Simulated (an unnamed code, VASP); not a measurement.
# Cross-check of SnS2 (Berndtite-2T) between VASP and the unnamed code, part 2 of 2

Wanted: the spread between two codes on one cell, functional and k mesh. Of the first pair: The cell is taken from a series of runs on this material, whose earlier steps may have relaxed, scaled, displaced or heated it; both programs get it as it stands.

VASP 6.6.1 and the unnamed code.

So far: Starting point; VASP: relaxation of cell and atoms, RPBE, pair 1; the unnamed code: relaxation of cell and atoms, RPBE, pair 1; Differences.

## 5. The unnamed code: relaxation of cell and atoms, RPBE, pair 2

Level of this step: the unnamed code beside VASP: Kohn-Sham DFT, plane waves, RPBE (unnamed code).

The relaxed volume is the usual yardstick between codes: in a stiff, nearly cubic crystal its relative difference is about their pressure difference at one cell divided by the bulk modulus. Its start cell is another than that of the pair before, and may be another structure of the material.

The two relaxations start from unlike cells of this crystal, so only their ends are compared.

Input file input.yaml:

```yaml
crystal:
  lattice:
    - [3.639, 0.0, 0.0]
    - [-1.8195, 3.1514664444, 0.0]
    - [0.0, 0.0, 5.868]
  atoms:
    - { symbol: Sn, position: [0.0, 0.0, 0.0] }
    - { symbol: S, position: [0.3333333333, 0.6666666667, 0.25] }
    - { symbol: S, position: [0.6666666667, 0.3333333333, 0.75] }
kpoints:
  mp_grid: { grid: [9, 9, 4] }
hamiltonian:
  xc: rpbe
scf:
  occupations: { method: gaussian, width: 0.02 }
output:
  forces: true
  stress: true
  eigenvalues: true
relax:
  adjacent_minimum: "off"
  f_tol: 0.005
  max_steps: 80
  cell: { stress_tol: 0.05 }
```

Started as:

```console
dft run input.yaml --threads 8 --pin off --max-ram 14336MiB --backend cpu --events-out ev --progress --plain --runs-dir out
```

Numbers of over 12 decimals in the logs are rounded to 6 here.

Output:

```text
[...]
Crystal: 3 atoms, lattice volume = 67.295 Å³
Basis set: ecut = 420 eV, 1315 PW (Γ), exchange–correlation on 50×50×80 points (8 copies of the dense FFT grid, shifted against one another)
Bands: 17, of which v1, the nominal top of the filled ones, is band 13 counted from 1 (12 counted from 0)
Symmetry: 12 space group operations
[...]
k-points: 43 of 324
[...]
--- Relaxed structure (12 steps of the walk, 12 accepted, 2 SCFs on fresh bases) ---
[...]
cell:  # Å, volume = 93.1726 Å³
    - [3.739543, 0, 9.122891649761356e-17]
    - [-1.869772, 3.238540, -4.5614458248806766e-17]
    - [1.4710944820158884e-16, 0, 7.693437]
  atoms:
    - { symbol: Sn, position: [0, 0, 1.9708287616187304e-19] }
    - { symbol: S, position: [0.333333, 0.666667, 0.192344] }
    - { symbol: S, position: [0.666667, 0.333333, 0.807656] }
[key lines of the parts left out:]
SCF converged after 6 iterations
Free energy (F): -7845.064372 eV
Fermi energy:    3.641901 eV
P = ⅓ Tr σ = -0.0037 GPa (-0.037 kbar)
```

The job ended after 4.7 s (8 threads of Intel Xeon 6975P-C (Granite Rapids), shared host; peak memory 0.53 GiB).

## 6. VASP: relaxation of cell and atoms, RPBE, pair 2

Its own start cell and the same functional, mesh and smearing now go to VASP, with its own data sets.

Input file INCAR:

```
SYSTEM = SnS2
PREC = Accurate
ENCUT = 500
EDIFF = 1E-07
NELM = 120
ISMEAR = 0
SIGMA = 0.02
LREAL = .FALSE.
ALGO = Normal
GGA = RP
NBANDS = 19
LORBIT = 11
LWAVE = .FALSE.
LCHARG = .FALSE.
ISIF = 3
IBRION = 2
NSW = 80
EDIFFG = -0.005
LASPH = .TRUE.
GGA_COMPAT = .FALSE.
NELMIN = 4
EFERMI = MIDGAP
KPAR = 2
```

Input file POSCAR:

```
SnS2
1.0
    3.7359947326      0.0000000000      0.0000000000
   -1.8679973663      3.2354658704      0.0000000000
    0.0000000000      0.0000000000      7.3552260908
Sn S
1 2
Direct
    0.0000000000      0.0000000000      0.0000000000
    0.3333334391      0.6666668782      0.2011914234
    0.6666667196      0.3333334391      0.7988085766
```

Input file KPOINTS:

```
Automatic mesh
0
Gamma
9 9 4
0 0 0
```

The projector-augmented-wave data sets are Sn_d and S (PBE family, release 64).

Started as:

```console
mpirun -np 2 vasp_std
```

Output:

```text
[banner, memory and clock lines left out]
running    2 mpi-ranks, on    1 nodes
[...]
[... a notice as in an earlier step ...]

 LDA part: xc-table for (Slater+PW92), standard interpolation
 POSCAR, INCAR and KPOINTS ok, starting setup
[...]
entering main loop
       N       E                     dE             d eps       ncg     rms          rms(c)
DAV:   1     0.209217720390E+03    0.20922E+03   -0.12093E+04  1648   0.145E+03
DAV:   2     0.130452781069E+02   -0.19617E+03   -0.18938E+03  1791   0.364E+02
DAV:   3    -0.118591058458E+02   -0.24904E+02   -0.24292E+02  1984   0.121E+02
DAV:   4    -0.128307594230E+02   -0.97165E+00   -0.96974E+00  2046   0.256E+01
[...]
DAV:  12    -0.123513855718E+02    0.27755E-05   -0.71141E-06  2158   0.203E-02    0.259E-02
DAV:  13    -0.123513898816E+02   -0.43098E-05   -0.10243E-05  1806   0.211E-02    0.737E-03
DAV:  14    -0.123513898299E+02    0.51671E-07   -0.31634E-07  2170   0.371E-03
   1 F= -.12351390E+02 E0= -.12351390E+02  d E =-.123514E+02
[... from here on, the cycles between the ionic steps are left out ...]
   2 F= -.12351425E+02 E0= -.12351425E+02  d E =-.349179E-04
   3 F= -.12351444E+02 E0= -.12351444E+02  d E =-.543145E-04
  17 F= -.12352517E+02 E0= -.12352517E+02  d E =-.737339E-04
  18 F= -.12352545E+02 E0= -.12352545E+02  d E =-.277495E-04
  19 F= -.12352573E+02 E0= -.12352573E+02  d E =-.558401E-04
  20 F= -.12352590E+02 E0= -.12352590E+02  d E =-.725793E-04
  21 F= -.12352591E+02 E0= -.12352591E+02  d E =-.732965E-04
  22 F= -.12352606E+02 E0= -.12352606E+02  d E =-.149154E-04
  23 F= -.12352615E+02 E0= -.12352615E+02  d E =-.243998E-04
  24 F= -.12352622E+02 E0= -.12352622E+02  d E =-.314126E-04
  25 F= -.12352634E+02 E0= -.12352634E+02  d E =-.119153E-04
  26 F= -.12352641E+02 E0= -.12352641E+02  d E =-.185899E-04
  27 F= -.12352645E+02 E0= -.12352645E+02  d E =-.410493E-05
[...]
trial-energy change:   -0.000004  1 .order   -0.000004   -0.000005   -0.000004
 step:   2.2622(harm=  2.4904)  dis= 0.00042  next Energy=   -12.352651 (dE=-0.109E-04)
 reached required accuracy - stopping structural energy minimisation
```

Parts of OUTCAR (step 6):

```text
  Total       -0.0094623     -0.0094622      0.0134691     -0.0000000     -0.0000000      0.0000000
  in kB       -0.1654485     -0.1654485      0.2355082     -0.0000000     -0.0000000      0.0000000
  external PRESSURE =      -0.0317963 kB  Pullay stress =       0.0000000 kB

 POSITION                                       TOTAL-FORCE (eV/Angst)
 -----------------------------------------------------------------------------------
     -0.00000      0.00000      0.00000         0.000000     -0.000000      0.000000
      0.00000      2.15715      1.47988        -0.000000      0.000000     -0.001307
      1.86815      1.07858      6.09941         0.000000     -0.000000      0.001307
 -----------------------------------------------------------------------------------
    total drift:                               -0.000000     -0.000527     -0.000000

  FREE ENERGIE OF THE ION-ELECTRON SYSTEM (eV)
  ---------------------------------------------------
  free  energy   TOTEN  =       -12.3526447277 eV

  energy  without entropy=      -12.3526447277  energy(sigma->0) =      -12.35264473

[... 2 parts as in an earlier step ...]

[... 2 further parts left out ...]
[key lines of the parts left out:]
E-fermi :   2.4558
```

## 7. Comparison

The two programs side by side:

| quantity | unnamed code | VASP | difference |
| --- | --- | --- | --- |
| volume (Å³) | 93.17 | 91.63 | +1.68 % |
| edge a after relaxation, in the typed setting (Å) | 3.740 | 3.736 | +0.09 % |
| edge c after relaxation, in the typed setting (Å) | 7.693 | 7.579 | +1.51 % |

## 8. Outcome

```
difference in volume (relaxation of cell and atoms, RPBE, pair 1) : 0.21 %
difference in volume (relaxation of cell and atoms, RPBE, pair 2) : 1.7 %
```

The difference in volume is 1.7 % (relaxation of cell and atoms, RPBE, pair 2), beyond the 1.2 % picked in this series as the mark of a large difference, as far as the stopping tolerances let one tell. What causes the difference of the relaxation of cell and atoms, RPBE, pair 2 pair stays open here. How closely two codes agree says nothing of how well the functional describes the real material.

[Lines on the potential files, build, host, timing and source positions are cut from VASP's logs without a mark.]

[Logs are printed without paths, hosts, clocks, repeated set-up lines and the standing remarks that a program may print on its own settings, such as how far it seeks lower states.]

[Hosts, paths, dates, database ids (printed as entryN), source tags and the programs' standing remarks are cut or masked in the printed files.]

[VASP runs that did not converge can be left out without a line of their own.]
